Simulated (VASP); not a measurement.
# LiCd (Fd-3m) in VASP: further runs

One crystal, LiCd, is run at these levels: r2SCAN; tasks: single point.

All numbers are computed with VASP 6.6.1; they aren't measurements. Logs are shortened: lines on timing, memory, paths and dates and some standing lists are left out, and cuts for length are marked.

## (1) The structure

The structure is cubic, space group Fd-3m (No. 227). Conventional cell: a = 6.709 Å, b = 6.709 Å, c = 6.709 Å, α = 90.00°, β = 90.00°, γ = 90.00°. Li (site symmetry -43m) is surrounded by 4 Li at 2.91 Å and 4 Cd at 2.91 Å. Cd (site symmetry -43m) is surrounded by 4 Li at 2.91 Å and 4 Cd at 2.91 Å.

The cell comes from a database or a generator and needn't be the stable form of this composition.

## (2) Single point, r2SCAN

File POSCAR:

```
LiCd
1.0
    0.0000000000      3.3544896498      3.3544896498
    3.3544896498      0.0000000000      3.3544896498
    3.3544896498      3.3544896498      0.0000000000
Li Cd
2 2
Direct
    0.2500000000      0.2500000000      0.2500000000
    0.0000000000      0.0000000000      0.0000000000
    0.7500000000      0.7500000000      0.7500000000
    0.5000000000      0.5000000000      0.5000000000
```

File INCAR.step1:

```
SYSTEM = LiCd
ALGO = Normal ; EDIFF = 1E-4
ENCUT = 520 ; GGA = PE
ISMEAR = -1 ; LASPH = .TRUE.
LCHARG = .FALSE. ; LREAL = .FALSE.
LWAVE = .TRUE. ; NBANDS = 23
NELM = 100 ; PREC = Accurate
SIGMA = 0.1
```

File INCAR.step2:

```
SYSTEM = LiCd
ALGO = Normal ; EDIFF = 1E-6
ENCUT = 520 ; ISIF = 2
ISMEAR = -1 ; ISTART = 1
LASPH = .TRUE. ; LCHARG = .FALSE.
LMIXTAU = .TRUE. ; LREAL = .FALSE.
LWAVE = .FALSE. ; METAGGA = R2SCAN
NBANDS = 23 ; NELM = 100
PREC = Accurate ; SIGMA = 0.1
```

File KPOINTS:

```
k-points
0
G
  6 6 6
  0 0 0
```

Potentials or basis: VASP PAW PBE potentials, release 64 (Li_sv, Cd).

Started as:

```bash
$ cat potpaw_PBE.64/Li_sv/POTCAR potpaw_PBE.64/Cd/POTCAR > POTCAR
$ cp INCAR.step1 INCAR
$ mpirun -np 1 vasp_std > vasp.out
$ cp INCAR.step2 INCAR
$ mpirun -np 1 vasp_std > vasp.out
```

OUTCAR:

```text
SYSTEM = LiCd
   EDIFF = 1E-6
   ENCUT = 520
   ISIF = 2
   ISMEAR = -1
   ISTART = 1
   LASPH = .TRUE.
   LREAL = .FALSE.
   METAGGA = R2SCAN
   NELM = 100
   PREC = Accurate

 ion  position               nearest neighbor table
   1  0.250  0.250  0.250-   4 2.91   4 2.91   4 2.91   4 2.91
   2  0.000  0.000  0.000-   3 2.91   3 2.91   3 2.91   3 2.91
   3  0.750  0.750  0.750-   4 2.91   4 2.91   4 2.91   2 2.91   4 2.91   2 2.91   2 2.91   2 2.91

   4  0.500  0.500  0.500-   1 2.91   1 2.91   1 2.91   1 2.91   3 2.91   3 2.91   3 2.91   3 2.91

  LATTYP: Found a face centered cubic cell.
 ALAT       =     6.7089792996

  Lattice vectors:

 A1 = (   0.0000000000,   3.3544896498,   3.3544896498)
 A2 = (   3.3544896498,   0.0000000000,   3.3544896498)
 A3 = (   3.3544896498,   3.3544896498,   0.0000000000)

Analysis of symmetry for initial positions (statically):
=====================================================================
 Subroutine PRICEL returns:
 Original cell was already a primitive cell.

 Routine SETGRP: Setting up the symmetry group for a
 face centered cubic supercell.

 Subroutine GETGRP returns: Found 48 space group operations
 (whereof 24 operations were pure point group operations)
 out of a pool of 48 trial point group operations.

The static configuration has the point symmetry T_d .
 The point group associated with its full space group is O_h .

Analysis of symmetry for dynamics (positions and initial velocities):
=====================================================================
 Subroutine PRICEL returns:
 Original cell was already a primitive cell.

 Routine SETGRP: Setting up the symmetry group for a
 face centered cubic supercell.

 Subroutine GETGRP returns: Found 48 space group operations
 (whereof 24 operations were pure point group operations)
 out of a pool of 48 trial point group operations.

The dynamic configuration has the point symmetry T_d .
 The point group associated with its full space group is O_h .

 Subroutine INISYM returns: Found 48 space group operations
 (whereof 24 operations are pure point group operations),
 and found     1 'primitive' translations

----------------------------------------------------------------------------------------

                                     Primitive cell

  volume of cell :      75.4935

  direct lattice vectors                    reciprocal lattice vectors
     0.000000000  3.354489650  3.354489650    -0.149053970  0.149053970  0.149053970
     3.354489650  0.000000000  3.354489650     0.149053970 -0.149053970  0.149053970
     3.354489650  3.354489650  0.000000000     0.149053970  0.149053970 -0.149053970

  length of vectors
     4.743964758  4.743964758  4.743964758     0.258169049  0.258169049  0.258169049

  position of ions in fractional coordinates (direct lattice)
     0.250000000  0.250000000  0.250000000
     0.000000000  0.000000000  0.000000000
     0.750000000  0.750000000  0.750000000
     0.500000000  0.500000000  0.500000000

  ion indices of the primitive-cell ions
   primitive index   ion index
                 1           1
                 2           2
                 3           3
                 4           4

----------------------------------------------------------------------------------------

 KPOINTS: k-points

Automatic generation of k-mesh.
 Grid dimensions read from file:
 generate k-points for:    6    6    6

 Generating k-lattice:

  Cartesian coordinates                     Fractional coordinates (reciprocal lattice)
    -0.024842328  0.024842328  0.024842328     0.166666667  0.000000000  0.000000000
     0.024842328 -0.024842328  0.024842328     0.000000000  0.166666667  0.000000000
     0.024842328  0.024842328 -0.024842328     0.000000000  0.000000000  0.166666667

  Length of vectors
     0.043028175  0.043028175  0.043028175

  Shift w.r.t. Gamma in fractional coordinates (k-lattice)
     0.000000000  0.000000000  0.000000000

 Subroutine IBZKPT returns following result:
 ===========================================

 Found     16 irreducible k-points:

 Following reciprocal coordinates:
            Coordinates               Weight
  0.000000  0.000000  0.000000      1.000000
  0.166667  0.000000  0.000000      8.000000
  0.333333  0.000000  0.000000      8.000000
  0.500000  0.000000  0.000000      4.000000
  0.166667  0.166667  0.000000      6.000000
  0.333333  0.166667  0.000000     24.000000
[... 8 lines left out ...]
 -0.333333  0.333333  0.166667     24.000000
 -0.333333  0.500000  0.166667     12.000000
   k-points           NKPTS =     16   k-points in BZ     NKDIM =     16   number of bands    NBANDS=     23
   number of dos      NEDOS =    301   number of ions     NIONS =      4
   total plane-waves  NPLWV =  46656
   dimension x,y,z NGX =    36 NGY =   36 NGZ =   36
   dimension x,y,z NGXF=    72 NGYF=   72 NGZF=   72
   ions per type =               2   2
   NGX,Y,Z   is equivalent  to a cutoff of  12.62, 12.62, 12.62 a.u.
   NGXF,Y,Z  is equivalent  to a cutoff of  25.23, 25.23, 25.23 a.u.
 SYSTEM =  LiCd
   PREC   = accura    normal or accurate (medium, high low for compatibility)
   ISTART =      1    job   : 0-new  1-cont  2-samecut
   ICHARG =      0    charge: 1-file 2-atom 10-const
   ISPIN  =      1    spin polarized calculation?
   LNONCOLLINEAR =      F non collinear calculations
   LSORBIT =      F    spin-orbit coupling
   LASPH  =      T    aspherical Exc in radial PAW
   ENCUT  =  520.0 eV  38.22 Ry    6.18 a.u.   8.82  8.82  8.82*2*pi/ulx,y,z
   NELM   =    100;   NELMIN=  2; NELMDL=  0     # of ELM steps
   EDIFF  = 0.1E-05   stopping-criterion for ELM
   LREAL  =      F    real-space projection
   EDIFFG = 0.1E-04   stopping-criterion for IOM
   NSW    =      0    number of steps for IOM
   IBRION =     -1    ionic relax: 0-MD 1-quasi-New 2-CG
   NFREE  =      0    steps in history (QN), initial steepest desc. (CG)
   ISIF   =      2    stress and relaxation
   ISYM   =      2    0-nonsym 1-usesym 2-fastsym
   POTIM  = 0.5000    time-step for ionic-motion
   TEBEG  =    0.0;   TEEND  =   0.0 temperature during run
   PSTRESS=    0.0 pullay stress
   NELECT =      30.0000    total number of electrons
   NUPDOWN=      -1.0000    fix difference up-down
   EMIN   =  10.00;   EMAX   =-10.00  energy-range for DOS
   EFERMI =   0.00;   METHOD = LEGACY
   ISMEAR =    -1;   SIGMA  =   0.10  broadening in eV -4-tet -1-fermi 0-gaus
   EFERMI_NEDOS =   21; number of points for ismear=-14 and -15
   IALGO  =     38    algorithm
   IMIX   =      4    mixing-type and parameters
     AMIX     =   0.40;   BMIX     =  1.00
     AMIX_MAG =   1.60;   BMIX_MAG =  1.00
  volume/ion in A,a.u.               =      18.87       127.36
  Fermi-wavevector in a.u.,A,eV,Ry     =   1.203591  2.274456 19.709813  1.448630
  Thomas-Fermi vector in A             =   2.339340
   LORBIT       =      0    0 simple, 1 ext, 2 COOP (PROOUT), +10 PAW based schemes
   METAGGA = R2SCAN    functional components
   LHFCALC =     F    Hartree Fock is set to
   AEXX    =    0.0000 exact exchange contribution
   IVDW    =     0    specifies the selected vdW correction
   LEPSILON=     F    determine dielectric tensor
   LRPA    =     F    only Hartree local field effects (RPA)
 non-spin polarized calculation
  energy-cutoff  :      520.00
  volume of cell :       75.49
 maximum number of plane-waves:      2085
   NGX = 17   NGY = 17   NGZ = 17

 number of electron      30.0000014 magnetization

 Free energy of the ion-electron system (eV)
  ---------------------------------------------------
  ext. energy  EPLUGINS =         0.00000000
  ---------------------------------------------------
  free energy    TOTEN  =       -46.07387940 eV

  energy without entropy =      -46.02180163  energy(sigma->0) =      -46.04784052

 E-fermi :   1.9595     XC(G=0): -10.2553

 val. band max:        1.9381196864   @ k =   0.5000   0.1667   0.0000
 cond. band min:       1.9606235360   @ k =  -0.1667   0.1667   0.0000
 fundamental gap:      0.0225038496
 Fermi energy:         1.9594678208

 k-point     1 :       0.0000    0.0000    0.0000
  band No.  band energies     occupation
      1     -46.1976      2.00000
      2     -46.1761      2.00000
      3      -7.4100      2.00000
      4      -7.4100      2.00000
      5      -7.4100      2.00000
      6      -7.3839      2.00000
[... 15 lines left out ...]
     22       7.6565      0.00000
     23       7.6570      0.00000

 k-point     2 :       0.1667    0.0000    0.0000
  band No.  band energies     occupation
      1     -46.1964      2.00000
      2     -46.1770      2.00000
      3      -7.4713      2.00000
      4      -7.4713      2.00000
      5      -7.3999      2.00000
      6      -7.2985      2.00000
[... 15 lines left out ...]
     22       7.7468      0.00000
     23       9.1336      0.00000

 k-point     3 :       0.3333    0.0000    0.0000
  band No.  band energies     occupation
      1     -46.1937      2.00000
      2     -46.1796      2.00000
      3      -7.4801      2.00000
      4      -7.4801      2.00000
      5      -7.3883      2.00000
      6      -7.2673      2.00000
[... 15 lines left out ...]
     22       9.2236      0.00000
     23      10.9253      0.00000

 k-point     4 :       0.5000    0.0000    0.0000
  band No.  band energies     occupation
      1     -46.1920      2.00000
      2     -46.1814      2.00000
      3      -7.4614      2.00000
      4      -7.4614      2.00000
      5      -7.3866      2.00000
      6      -7.2884      2.00000
[... 15 lines left out ...]
     22      11.4376      0.00000
     23      12.3982      0.00000

 k-point     5 :       0.1667    0.1667    0.0000
  band No.  band energies     occupation
      1     -46.1960      2.00000
      2     -46.1774      2.00000
      3      -7.5136      2.00000
      4      -7.4237      2.00000
      5      -7.4237      2.00000
      6      -7.3232      2.00000
[... 15 lines left out ...]
     22       8.4460      0.00000
     23       8.8084      0.00000

 k-point     6 :       0.3333    0.1667    0.0000
  band No.  band energies     occupation
      1     -46.1937      2.00000
      2     -46.1796      2.00000
      3      -7.5382      2.00000
      4      -7.4449      2.00000
      5      -7.4125      2.00000
      6      -7.2596      2.00000
[... 15 lines left out ...]
     22      10.3081      0.00000
     23      11.0708      0.00000

 k-point     7 :       0.5000    0.1667    0.0000
  band No.  band energies     occupation
      1     -46.1913      2.00000
      2     -46.1821      2.00000
      3      -7.5395      2.00000
      4      -7.4730      2.00000
      5      -7.3711      2.00000
      6      -7.2137      2.00000
[... 145 lines left out ...]
     22      10.4616      0.00000
     23      11.4415      0.00000

 k-point    13 :       0.5000    0.5000    0.0000
  band No.  band energies     occupation
      1     -46.1867      2.00000
      2     -46.1867      2.00000
      3      -7.4684      2.00000
      4      -7.4684      2.00000
      5      -7.3997      2.00000
      6      -7.3997      2.00000
[... 15 lines left out ...]
     22      11.9187      0.00000
     23      13.9431      0.00000

 k-point    14 :       0.5000    0.3333    0.1667
  band No.  band energies     occupation
      1     -46.1913      2.00000
      2     -46.1821      2.00000
      3      -7.5456      2.00000
      4      -7.5148      2.00000
      5      -7.3381      2.00000
      6      -7.1969      2.00000
[... 15 lines left out ...]
     22      10.2728      0.00000
     23      12.1073      0.00000

 k-point    15 :      -0.3333    0.3333    0.1667
  band No.  band energies     occupation
      1     -46.1893      2.00000
      2     -46.1840      2.00000
      3      -7.5602      2.00000
      4      -7.5332      2.00000
      5      -7.2978      2.00000
      6      -7.1479      2.00000
[... 15 lines left out ...]
     22      10.6881      0.00000
     23      12.8082      0.00000

 k-point    16 :      -0.3333    0.5000    0.1667
  band No.  band energies     occupation
      1     -46.1867      2.00000
      2     -46.1867      2.00000
      3      -7.5460      2.00000
      4      -7.5460      2.00000
      5      -7.2566      2.00000
      6      -7.2566      2.00000
[... 15 lines left out ...]
     22      12.1728      0.00000
     23      13.2985      0.00000

------------------------ aborting loop because EDIFF is reached ----------------------------------------

  FORCE on cell =-STRESS in cart. coord.  units (eV):
  Direction    XX          YY          ZZ          XY          YZ          ZX
  --------------------------------------------------------------------------------------
  -------------------------------------------------------------------------------------
  Total       -0.2937784     -0.2937784     -0.2937784     -0.0000000      0.0000000     -0.0000000
  in kB       -6.2347799     -6.2347799     -6.2347799     -0.0000000      0.0000000     -0.0000000
  external PRESSURE =      -6.2347799 kB  Pullay stress =       0.0000000 kB

 VOLUME and BASIS-vectors are now :
 -----------------------------------------------------------------------------
  energy-cutoff  :      520.00
  volume of cell :       75.49
      direct lattice vectors                 reciprocal lattice vectors
     0.000000000  3.354489650  3.354489650    -0.149053970  0.149053970  0.149053970
     3.354489650  0.000000000  3.354489650     0.149053970 -0.149053970  0.149053970
     3.354489650  3.354489650  0.000000000     0.149053970  0.149053970 -0.149053970

 POSITION                                       TOTAL-FORCE (eV/Angst)
 -----------------------------------------------------------------------------------
      1.67724      1.67724      1.67724         0.000000     -0.000000      0.000000
      0.00000      0.00000      0.00000         0.000000      0.000000      0.000000
      5.03173      5.03173      5.03173        -0.000000     -0.000000     -0.000000
      3.35449      3.35449      3.35449         0.000000      0.000000      0.000000
 -----------------------------------------------------------------------------------
    total drift:                                0.000000      0.000000      0.000000

  FREE ENERGIE OF THE ION-ELECTRON SYSTEM (eV)
  ---------------------------------------------------
  free  energy   TOTEN  =       -46.0738794032 eV

  energy  without entropy=      -46.0218016283  energy(sigma->0) =      -46.04784052
```

Wall time 71 s (1 thread of Intel Xeon 6975P-C (Granite Rapids), shared host); peak memory 0.22 GiB.

What came out:

* Free energy: -46.0739 eV
* Band gap on the k mesh: none (metal or under the smearing width)

Caveat: the cutoff is under 1.25 times the usual one of these potentials, so pressure, stress and relaxed cells hold a basis-set (Pulay) error; the PAW data sets were made with another functional, which shifts forces and pressure a little.

[end of part 1 of 3]
